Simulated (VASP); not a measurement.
# CrSiTe3: the band gap up a ladder of functionals

Aim: compute the gap of CrSiTe3 from the cheapest level upwards and hold each value against experiment. The levels: LDA, PBEsol, r2SCAN, TB-mBJ, BLYP, HSE06, PBEsol + SOC and TB-mBJ + SOC. The start is a computed cell from the Materials Project.

Calculated with VASP 6.6.1; LDA, spin-polarised from a ferromagnetic start; plane waves and PAW (Cr_pv, Si, Te), in the first sound run; inputs show where later runs differ.

**Measured values to reproduce.**

“Terahertz emission in the van der Waals magnet CrSiTe3” (2019, arxiv:1912.01123) reports for CrSiTe3, layered rhombohedral R-3, by UV-visible absorption (self-flux grown single crystal, 300 K): band gap (indirect gap from (alpha l h nu)^0.5 plot) about 0.4 ± 0.03 eV [Indirect gap extrapolated from a room-temperature absorption plot; phonon-assisted onset].

## (1) Set-up

It takes space group R-3 (No. 148, trigonal). The conventional cell has a = 6.831 Å, b = 6.831 Å, c = 21.773 Å, α = 90.00°, β = 90.00°, γ = 120.00°. Cr has 6 Te at 2.79 to 2.80 Å nearest. Si has 1 Si at 2.27 Å and 3 Te at 2.53 Å nearest. Nearest to Te lie 1 Si at 2.53 Å and 2 Cr at 2.79 to 2.80 Å. Farther neighbours and most contacts between anions are not listed.

As a file:

```cif
data_structure
_symmetry_space_group_name_H-M 'R-3:H'
_symmetry_Int_Tables_number 148
_cell_length_a 6.8305
_cell_length_b 6.8305
_cell_length_c 21.7730
_cell_angle_alpha 90.000
_cell_angle_beta 90.000
_cell_angle_gamma 120.000
_cell_volume 879.75
loop_
_atom_site_label
_atom_site_type_symbol
_atom_site_symmetry_multiplicity
_atom_site_Wyckoff_symbol
_atom_site_fract_x
_atom_site_fract_y
_atom_site_fract_z
_atom_site_occupancy
Cr1 Cr 6 c 0.33333 0.66667 0.00048 1
Si1 Si 6 c 0.66667 0.33333 0.28113 1
Te1 Te 18 f 0.30645 0.97499 0.25381 1
```

## (2) Bands with LDA, k 3×3×3

Levels along the symmetry lines show where the bands peak and cross; KPOINTS_OPT computes them in the converged potential. LDA, the lowest rung, knows the local density alone.

Contents of INCAR:

```
SYSTEM = CrSiTe3
PREC = Accurate
ENCUT = 400
EDIFF = 1E-06
NELM = 100
ISMEAR = 0
SIGMA = 0.02
LREAL = .FALSE.
ALGO = Normal
GGA = CA
NBANDS = 67
ISPIN = 2
MAGMOM = 3 3 0 0 0 0 0 0 0 0
LASPH = .TRUE.
LMAXMIX = 4
LORBIT = 11
LWAVE = .FALSE.
LCHARG = .FALSE.
KPAR = 2
NCORE = 4
```

Contents of POSCAR:

```
CrSiTe3
1.0
    3.4152614328      1.9718021076      7.2576780084
   -3.4152614328      1.9718021076      7.2576780084
    0.0000000000     -3.9436042152      7.2576780084
Cr Si Te
2 2 6
Direct
    0.6661873000      0.6661873000      0.6661873000
    0.3338127000      0.3338127000      0.3338127000
    0.0522024200      0.0522024200      0.0522024200
    0.9477975800      0.9477975800      0.9477975800
    0.7211835100      0.0776504400      0.4397477900
    0.4397477900      0.7211835100      0.0776504400
    0.0776504400      0.4397477900      0.7211835100
    0.9223495600      0.5602522100      0.2788164900
    0.5602522100      0.2788164900      0.9223495600
    0.2788164900      0.9223495600      0.5602522100
```

Contents of KPOINTS:

```
Automatic mesh
0
Gamma
3 3 3
0 0 0
```

Contents of KPOINTS_OPT:

```
Line mode
12
Line-mode
Reciprocal
  0.00000000   0.00000000   0.00000000 GAMMA
  0.50000000   0.00000000   0.00000000 L

  0.50000000   0.00000000   0.00000000 L
  0.50000000   0.21587515  -0.21587515 B1

  0.78412485   0.50000000   0.21587515 B
  0.50000000   0.50000000   0.50000000 Z

  0.50000000   0.50000000   0.50000000 Z
  0.00000000   0.00000000   0.00000000 GAMMA

  0.00000000   0.00000000   0.00000000 GAMMA
  0.35793758   0.00000000  -0.35793758 X

  0.64206242   0.35793758   0.00000000 Q
  0.50000000   0.50000000   0.00000000 F

  0.50000000   0.50000000   0.00000000 F
  0.64206242   0.64206242   0.21587515 P1

  0.64206242   0.64206242   0.21587515 P1
  0.50000000   0.50000000   0.50000000 Z

  0.50000000   0.00000000   0.00000000 L
  0.78412485   0.35793758   0.35793758 P
```

Potentials, in the order of the species: Cr_pv, Si and Te (PBE family, release 64).

The run is started by

```console
$ mpirun -np 8 vasp_std
```

What it wrote:

```text
[banner, memory and clock lines left out]
running    8 mpi-ranks, on    1 nodes
 distrk:  each k-point on    4 cores,    2 groups
 distr:  one band on    4 cores,    1 groups

 POSCAR found type information on POSCAR CrSiTe
 POSCAR found :  3 types and      10 ions
|                                                                             |
|               ----> ADVICE to this user running VASP <----                  |
|                                                                             |
|     You enforced a specific xc type in the INCAR file but a different       |
|     [... a line on the potential file left out ...]
|     I HOPE YOU KNOW WHAT YOU ARE DOING!                                     |
|                                                                             |

 LDA part: xc-table for (Slater(with rela. corr.)+CA(PZ))
 , standard interpolation
 POSCAR, INCAR and KPOINTS ok, starting setup
 FFT: planning ... GRIDC
 FFT: planning ... GRID_SOFT
 FFT: planning ... GRID
 WAVECAR not read
 entering main loop
       N       E                     dE             d eps       ncg     rms          rms(c)
DAV:   1     0.360144313579E+03    0.36014E+03   -0.25082E+04  1784   0.708E+02
DAV:   2    -0.304824755598E+02   -0.39063E+03   -0.36504E+03  1802   0.182E+02
DAV:   3    -0.584328986377E+02   -0.27950E+02   -0.27433E+02  1964   0.512E+01
DAV:   4    -0.590800576046E+02   -0.64716E+00   -0.64625E+00  1936   0.757E+00
DAV:   5    -0.591083952731E+02   -0.28338E-01   -0.28335E-01  2512   0.142E+00    0.210E+01
DAV:   6    -0.674902614862E+02   -0.83819E+01   -0.19576E+01  1863   0.312E+01    0.455E+01
DAV:   7    -0.560610707440E+02    0.11429E+02   -0.32190E+01  1960   0.407E+01    0.122E+01
DAV:   8    -0.561957106414E+02   -0.13464E+00   -0.24502E+00  1848   0.479E+00    0.626E+00
DAV:   9    -0.560618208858E+02    0.13389E+00   -0.38065E-01  1938   0.311E+00    0.226E+00
DAV:  10    -0.560719322966E+02   -0.10111E-01   -0.74121E-02  1893   0.790E-01    0.105E+00
DAV:  11    -0.560728010087E+02   -0.86871E-03   -0.44178E-03  2088   0.263E-01    0.441E-01
DAV:  12    -0.560734214953E+02   -0.62049E-03   -0.13595E-03  1994   0.182E-01    0.207E-01
DAV:  13    -0.560734346166E+02   -0.13121E-04   -0.24719E-04  2000   0.477E-02    0.102E-01
DAV:  14    -0.560734498768E+02   -0.15260E-04   -0.46793E-05  1930   0.307E-02    0.367E-02
DAV:  15    -0.560734552029E+02   -0.53261E-05   -0.93753E-06  1824   0.105E-02    0.186E-02
DAV:  16    -0.560734562722E+02   -0.10693E-05   -0.22778E-06  1578   0.585E-03    0.897E-03
DAV:  17    -0.560734565061E+02   -0.23388E-06   -0.78468E-07  1040   0.422E-03
   1 F= -.56073457E+02 E0= -.56073457E+02  d E =-.163677E-26  mag=     6.0001
 Start KPOINTS_OPT (optional k-point list driver)
k-point batch [1-6\108]
       N       E                     dE             ncg
DAV:   1    -0.124216604754E+03   -0.17487E+04     1784
DAV:   2    -0.239489800672E+04   -0.22707E+04     1831
DAV:   3    -0.254532651545E+04   -0.15043E+03     1930
DAV:   4    -0.254864502708E+04   -0.33185E+01     1920
DAV:   5    -0.254881795246E+04   -0.17293E+00     2648
DAV:   6    -0.254881926585E+04   -0.13134E-02     1888
DAV:   7    -0.254881930147E+04   -0.35615E-04     2336
DAV:   8    -0.254881930193E+04   -0.46246E-06     1496
[...]
k-point batch [103-108\108]
       N       E                     dE             ncg
DAV:   1    -0.883305297501E+02   -0.69673E+04     1792
DAV:   2    -0.239605421118E+04   -0.23077E+04     1831
DAV:   3    -0.255687597697E+04   -0.16082E+03     1928
DAV:   4    -0.256056950829E+04   -0.36935E+01     1904
DAV:   5    -0.256075345164E+04   -0.18394E+00     2637
DAV:   6    -0.256075479966E+04   -0.13480E-02     1901
DAV:   7    -0.256075483355E+04   -0.33883E-04     2250
DAV:   8    -0.256075483391E+04   -0.36436E-06     1535
```

The job ended after 2.8 min (8 MPI ranks of Intel Xeon 6975P-C (Granite Rapids), shared host; peak memory 2.2 GiB; 22 min of CPU time).

Lines that name or quote the potential files are left out of all logs, and their timing lines are given in words.

From OUTCAR (step 2):

```text
ion  position               nearest neighbor table
   1  0.666  0.666  0.666-   7 2.79   5 2.79   6 2.79  10 2.80   8 2.80   9 2.80
   2  0.334  0.334  0.334-   8 2.79  10 2.79   9 2.79   5 2.80   7 2.80   6 2.80
   3  0.052  0.052  0.052-   4 2.27   6 2.53   7 2.53   5 2.53
   4  0.948  0.948  0.948-   3 2.27   9 2.53   8 2.53  10 2.53
   5  0.721  0.078  0.440-   3 2.53   1 2.79   2 2.80
   6  0.440  0.721  0.078-   3 2.53   1 2.79   2 2.80
   7  0.078  0.440  0.721-   3 2.53   1 2.79   2 2.80
   8  0.922  0.560  0.279-   4 2.53   2 2.79   1 2.80
   9  0.560  0.279  0.922-   4 2.53   2 2.79   1 2.80
  10  0.279  0.922  0.560-   4 2.53   2 2.79   1 2.80

  LATTYP: Found a trigonal (rhomboedric) cell.
 ALAT       =     8.2598973528
 COS(alpha) =     0.6580767737

 Subroutine GETGRP returns: Found  6 space group operations
 (whereof  6 operations were pure point group operations)

The static configuration has the point symmetry S_6 .

 Found      6 irreducible k-points:

   k-points           NKPTS =      6   k-points in BZ     NKDIM =      6   number of bands    NBANDS=     67

   dimension x,y,z NGX =    54 NGY =   54 NGZ =   54
   dimension x,y,z NGXF=   108 NGYF=  108 NGZF=  108

   ENCUT  =  400.0 eV  29.40 Ry    5.42 a.u.  13.47 13.47 13.47*2*pi/ulx,y,z

   NELECT =      68.0000    total number of electrons

 k-points in reciprocal lattice and weights: Automatic mesh
   0.00000000  0.00000000  0.00000000       0.037
   0.33333333 -0.00000000  0.00000000       0.222
   0.33333333  0.33333333  0.00000000       0.222
  -0.33333333  0.33333333  0.00000000       0.222
   0.33333333  0.33333333  0.33333333       0.074
  -0.33333333  0.33333333  0.33333333       0.222

 average (electrostatic) potential at core
       1 -70.7457       2 -70.7457       3 -84.2719       4 -84.2719       5 -88.8918
       6 -88.8918       7 -88.8918       8 -88.8918       9 -88.8918      10 -88.8918

 E-fermi :   4.9002

 spin component 1
 k-point     1 :       0.0000    0.0000    0.0000
  band No.  band energies     occupation
    ...
     33       3.9398      1.00000
     34       4.0016      1.00000
     35       4.3333      1.00000
     36       4.7523      1.00000
     37       4.7523      1.00000
     38       5.7918      0.00000
     39       5.7918      0.00000
     40       6.4253      0.00000
     41       6.4253      0.00000
     42       7.0941      0.00000
    ...

 k-point     2 :       0.3333   -0.0000    0.0000
  band No.  band energies     occupation
    ...
     33       4.0215      1.00000
     34       4.0503      1.00000
     35       4.2105      1.00000
     36       4.2562      1.00000
     37       4.5136      1.00000
     38       5.5875      0.00000
     39       5.8251      0.00000
     40       6.0260      0.00000
     41       6.1460      0.00000
     42       7.4096      0.00000
    ...

 k-point     3 :       0.3333    0.3333    0.0000
  band No.  band energies     occupation
    ...
     33       3.9035      1.00000
     34       3.9949      1.00000
     35       4.1918      1.00000
     36       4.2746      1.00000
     37       4.4876      1.00000
     38       5.6136      0.00000
     39       5.7632      0.00000
     40       5.8901      0.00000
     41       6.1553      0.00000
     42       7.3978      0.00000
    ...

 k-point     4 :      -0.3333    0.3333    0.0000
  band No.  band energies     occupation
    ...
     33       3.9827      1.00000
     34       4.0030      1.00000
     35       4.1176      1.00000
     36       4.2571      1.00000
     37       4.3919      1.00000
     38       5.5884      0.00000
     39       5.9381      0.00000
     40       5.9836      0.00000
     41       6.4723      0.00000
     42       6.5019      0.00000
    ...

 k-point     5 :       0.3333    0.3333    0.3333
  band No.  band energies     occupation
    ...
     33       3.9610      1.00000
     34       3.9610      1.00000
     35       4.3600      1.00000
     36       4.7516      1.00000
     37       4.7516      1.00000
     38       5.6073      0.00000
     39       5.6073      0.00000
     40       6.4274      0.00000
     41       6.4274      0.00000
     42       7.1566      0.00000
    ...

 k-point     6 :      -0.3333    0.3333    0.3333
  band No.  band energies     occupation
    ...
     34       4.0873      1.00000
     35       4.1854      1.00000
     36       4.3047      1.00000
     37       4.5144      1.00000
     38       5.4824      0.00000
     39       5.6498      0.00000
     40       5.9860      0.00000
     41       6.1947      0.00000
     42       7.3992      0.00000
     43       7.5244      0.00000
    ...

  Total       -6.1289138     -6.1289138     -6.4040529     -0.0000000      0.0000000     -0.0000000
  in kB      -33.4855835    -33.4855835    -34.9888176     -0.0000001      0.0000000     -0.0000000
  external PRESSURE =     -33.9866615 kB  Pullay stress =       0.0000000 kB

  energy-cutoff  :      400.00
  volume of cell :      293.25
      direct lattice vectors                 reciprocal lattice vectors
     3.415261433  1.971802108  7.257678008     0.146401677  0.084525047  0.045928372
    -3.415261433  1.971802108  7.257678008    -0.146401677  0.084525047  0.045928372
     0.000000000 -3.943604215  7.257678008     0.000000000 -0.169050095  0.045928372

 POSITION                                       TOTAL-FORCE (eV/Angst)
 -----------------------------------------------------------------------------------
      0.00000      0.00000     14.50492         0.000000      0.000000     -0.005907
      0.00000      0.00000      7.26812         0.000000      0.000000      0.005907
      0.00000      0.00000      1.13661         0.000000      0.000000      0.020987
      0.00000      0.00000     20.63643         0.000000      0.000000     -0.020987
      2.19783     -0.15905      8.98923        -0.147013     -0.232034     -0.377185
     -0.96118      1.98290      8.98923         0.274454     -0.011300     -0.377185
     -1.23666     -1.82386      8.98923        -0.127441      0.243334     -0.377185
      1.23666      1.82386     12.78381         0.127441     -0.243334      0.377185
      0.96118     -1.98290     12.78381        -0.274454      0.011300      0.377185
     -2.19783      0.15905     12.78381         0.147013      0.232034      0.377185
 -----------------------------------------------------------------------------------
    total drift:                               -0.000000      0.000000      0.000000

  FREE ENERGIE OF THE ION-ELECTRON SYSTEM (eV)
  ---------------------------------------------------
  free  energy   TOTEN  =       -56.0734565061 eV

  energy  without entropy=      -56.0734565061  energy(sigma->0) =      -56.07345651

 total charge
# of ion       s       p       d       tot
------------------------------------------
    1        0.238   6.210   4.089  10.537
    2        0.238   6.210   4.089  10.537
    3        0.776   0.854   0.000   1.630
    4        0.776   0.854   0.000   1.630
    5        1.388   1.975   0.036   3.399
    6        1.388   1.975   0.036   3.399
    7        1.388   1.975   0.036   3.399
    8        1.388   1.975   0.036   3.399
    9        1.388   1.975   0.036   3.399
   10        1.388   1.975   0.036   3.399
--------------------------------------------------
tot         10.358  25.977   8.397  44.733

 magnetization (x)
# of ion       s       p       d       tot
------------------------------------------
    1        0.028   0.027   2.959   3.014
    2        0.028   0.027   2.959   3.014
    3        0.002   0.024   0.000   0.026
    4        0.002   0.024   0.000   0.026
    5       -0.000  -0.079   0.005  -0.075
    6       -0.000  -0.079   0.005  -0.075
    7       -0.000  -0.079   0.005  -0.075
    8       -0.000  -0.079   0.005  -0.075
    9       -0.000  -0.079   0.005  -0.075
   10       -0.000  -0.079   0.005  -0.075
--------------------------------------------------
tot          0.055  -0.373   5.948   5.631

[... 6 further parts left out ...]
```

The magnetic state follows from one typed start and may not be the lowest. Spin-orbit coupling is off here; with elements this heavy it splits and shifts levels by tenths of an eV or more. The valence top and the conduction bottom belong to opposite spins. The PAW data sets were made with PBE, though LDA sets exist; this is a small mismatch. At this level the cell is under a tension of 3.4 GPa, so at these settings it is away from equilibrium.

This step gave:

| Property | Result |
| --- | --- |
| SCF cycles | 17 |
| electrons | 68 |
| bands | 67 |
| irreducible k-points | 6 |
| symmetry operations | 6 |
| free energy (TOTEN) | -56.0735 eV |
| Fermi energy | 4.900 eV |
| pressure | -3.399 GPa |
| moment of the cell, from the last line of the log | 6.000 μB |
| metallic | no |
| least gap on mesh and path | 0.4586 eV |
| least direct gap on mesh and path | 0.7758 eV |
| valence top at k | 0.1818, 0.1818, 0.1818 |
| conduction bottom at k | 0.5, 0.1570, -0.1570 |
| least direct gap at k | 0.6808, 0.5, 0.3192 |

Spin up. The electronic bands at the labelled points (eV, zero at the valence-band top; v1 is the highest filled band, c1 the lowest empty one):

```csv
point,v4,v3,v2,v1,c1,c2,c3,c4
Γ,-0.75,-0.42,0.00,0.00,1.04,1.04,1.67,1.67
0.45 of the way,-0.66,-0.58,-0.35,-0.21,0.99,1.06,1.22,1.48
L,-0.66,-0.62,-0.50,-0.24,0.69,1.20,1.25,1.40
0.55 of the way,-0.70,-0.64,-0.50,-0.35,0.84,1.09,1.28,1.61
B1,-0.76,-0.63,-0.46,-0.35,0.78,1.03,1.38,1.61
jump to B,-0.76,-0.63,-0.46,-0.35,0.78,1.03,1.38,1.61
0.55 of the way,-0.75,-0.66,-0.18,-0.16,0.67,1.00,1.16,1.46
Z,-0.79,-0.41,-0.01,-0.01,0.78,0.78,1.66,1.66
0.55 of the way,-0.80,-0.38,0.00,0.00,0.93,0.93,1.68,1.68
Γ,-0.75,-0.42,0.00,0.00,1.04,1.04,1.67,1.67
0.55 of the way,-0.61,-0.56,-0.46,-0.37,0.83,1.14,1.22,1.56
X,-0.76,-0.63,-0.50,-0.37,0.80,1.18,1.24,1.69
jump to Q,-0.76,-0.63,-0.50,-0.37,0.80,1.18,1.24,1.69
0.45 of the way,-0.76,-0.62,-0.45,-0.41,0.71,1.08,1.35,1.51
F,-0.72,-0.64,-0.43,-0.41,0.64,1.03,1.42,1.47
0.55 of the way,-0.70,-0.62,-0.45,-0.38,0.66,0.99,1.41,1.45
P1,-0.67,-0.60,-0.47,-0.34,0.71,0.92,1.36,1.46
0.45 of the way,-0.71,-0.64,-0.25,-0.16,0.76,1.01,1.10,1.39
Z,-0.79,-0.41,-0.01,-0.01,0.78,0.78,1.66,1.66
jump to L,-0.66,-0.62,-0.50,-0.24,0.69,1.20,1.25,1.40
0.55 of the way,-0.67,-0.58,-0.47,-0.32,0.76,0.96,1.32,1.46
P,-0.67,-0.60,-0.47,-0.34,0.71,0.92,1.36,1.46
```

Of the projections kept (Cr, Si, Te), the largest for each band there; the rest of the weight can lie on other orbitals:

```csv
point,v4,v3,v2,v1,c1,c2,c3,c4
Γ,Cr 0.79,Te 0.92,Te 0.82,Te 0.82,Cr 0.70,Cr 0.70,Cr 0.53,Cr 0.53
L,Cr 0.85,Cr 0.85,Cr 0.83,Cr 0.52,Cr 0.69,Cr 0.61,Cr 0.67,Cr 0.60
B1,Cr 0.75,Cr 0.84,Cr 0.80,Cr 0.58,Cr 0.70,Cr 0.64,Cr 0.61,Cr 0.54
B,Cr 0.75,Cr 0.84,Cr 0.80,Cr 0.58,Cr 0.70,Cr 0.64,Cr 0.61,Cr 0.54
Z,Cr 0.90,Cr 0.70,Te 0.81,Te 0.81,Cr 0.75,Cr 0.75,Cr 0.52,Cr 0.52
Γ,Cr 0.79,Te 0.92,Te 0.82,Te 0.82,Cr 0.70,Cr 0.70,Cr 0.53,Cr 0.53
```

Spin down. The electronic bands at the labelled points (eV, zero at the valence-band top; v1 is the highest filled band, c1 the lowest empty one):

```csv
point,v4,v3,v2,v1,c1,c2,c3,c4
Γ,-1.06,-0.43,-0.03,-0.03,1.22,1.36,1.36,1.63
0.45 of the way,-1.24,-0.89,-0.51,-0.41,1.19,1.32,1.41,1.64
L,-1.22,-1.13,-1.04,-0.55,0.55,1.31,1.42,1.62
0.55 of the way,-1.23,-0.84,-0.77,-0.70,0.48,1.07,1.12,1.69
B1,-1.29,-0.88,-0.84,-0.73,0.53,1.06,1.10,1.71
jump to B,-1.29,-0.88,-0.84,-0.73,0.53,1.06,1.10,1.71
0.55 of the way,-1.29,-1.13,-0.86,-0.42,1.18,1.38,1.46,1.69
Z,-1.04,-1.04,-0.06,-0.06,1.37,1.37,1.40,1.66
0.55 of the way,-1.06,-0.97,-0.04,-0.04,1.34,1.36,1.36,1.65
Γ,-1.06,-0.43,-0.03,-0.03,1.22,1.36,1.36,1.63
0.55 of the way,-1.20,-0.84,-0.68,-0.43,0.84,1.18,1.34,1.71
X,-1.15,-1.05,-0.78,-0.70,0.48,1.02,1.07,1.73
jump to Q,-1.15,-1.05,-0.78,-0.70,0.48,1.02,1.07,1.73
0.45 of the way,-1.26,-1.08,-0.95,-0.74,0.56,1.14,1.26,1.69
F,-1.33,-1.21,-1.06,-0.69,0.60,1.30,1.43,1.64
0.55 of the way,-1.36,-1.19,-0.98,-0.70,0.61,1.32,1.43,1.64
P1,-1.39,-1.15,-0.90,-0.72,0.66,1.35,1.41,1.65
0.45 of the way,-1.27,-1.19,-0.83,-0.51,1.22,1.42,1.43,1.67
Z,-1.04,-1.04,-0.06,-0.06,1.37,1.37,1.40,1.66
jump to L,-1.22,-1.13,-1.04,-0.55,0.55,1.31,1.42,1.62
0.55 of the way,-1.25,-1.20,-0.90,-0.69,0.59,1.36,1.40,1.65
P,-1.39,-1.15,-0.90,-0.72,0.66,1.35,1.41,1.65
```

Of the projections kept (Cr, Si, Te), the largest for each band there; the rest of the weight can lie on other orbitals:

```csv
point,v4,v3,v2,v1,c1,c2,c3,c4
Γ,Te 0.68,Te 0.93,Te 0.87,Te 0.87,Cr 0.89,Cr 0.96,Cr 0.96,Cr 0.94
L,Te 0.67,Te 0.63,Te 0.77,Te 0.87,Cr 0.77,Cr 0.94,Cr 0.90,Cr 0.93
B1,Te 0.78,Te 0.81,Te 0.69,Te 0.84,Cr 0.67,Cr 0.89,Cr 0.89,Cr 0.62
B,Te 0.78,Te 0.81,Te 0.69,Te 0.84,Cr 0.67,Cr 0.89,Cr 0.89,Cr 0.62
Z,Te 0.63,Te 0.63,Te 0.88,Te 0.88,Cr 0.95,Cr 0.95,Cr 0.80,Cr 0.92
Γ,Te 0.68,Te 0.93,Te 0.87,Te 0.87,Cr 0.89,Cr 0.95,Cr 0.95,Cr 0.94
```

Spin moment in the PAW sphere by atom:

```csv
atom,spin moment in the PAW sphere (μB)
Cr1,3.01
Cr2,3.01
Si3,0.03
Si4,0.03
Te5,-0.07
Te6,-0.07
Te7,-0.07
Te8,-0.07
Te9,-0.07
Te10,-0.07
```

Force by atom:

```csv
atom,x (eV/Å),y (eV/Å),z (eV/Å),size
Cr1,0.000,0.000,-0.006,0.006
Cr2,0.000,0.000,0.006,0.006
Si3,0.000,0.000,0.021,0.021
Si4,0.000,0.000,-0.021,0.021
Te5,-0.147,-0.232,-0.377,0.467
Te6,0.274,-0.011,-0.377,0.467
Te7,-0.127,0.243,-0.377,0.467
Te8,0.127,-0.243,0.377,0.467
Te9,-0.274,0.011,0.377,0.467
Te10,0.147,0.232,0.377,0.467
```

The gap is 0.46 eV, between states of opposite spin.

(Part 1 of 6 ends here.)

[Lines on the potential files, build, host, timing and source positions are cut from VASP's logs without a mark.]

[Logs are printed without paths, hosts, clocks, repeated set-up lines and the standing remarks that a program may print on its own settings, such as how far it seeks lower states.]

[Hosts, paths, dates, database ids (printed as entryN), source tags and the programs' standing remarks are cut or masked in the printed files.]

[A measured line is paired with the nearest computed mode of its activity, which favours agreement.]

[In band tables of VASP the shares of atoms and orbitals are scaled to a sum of 1 inside the atoms' spheres.]
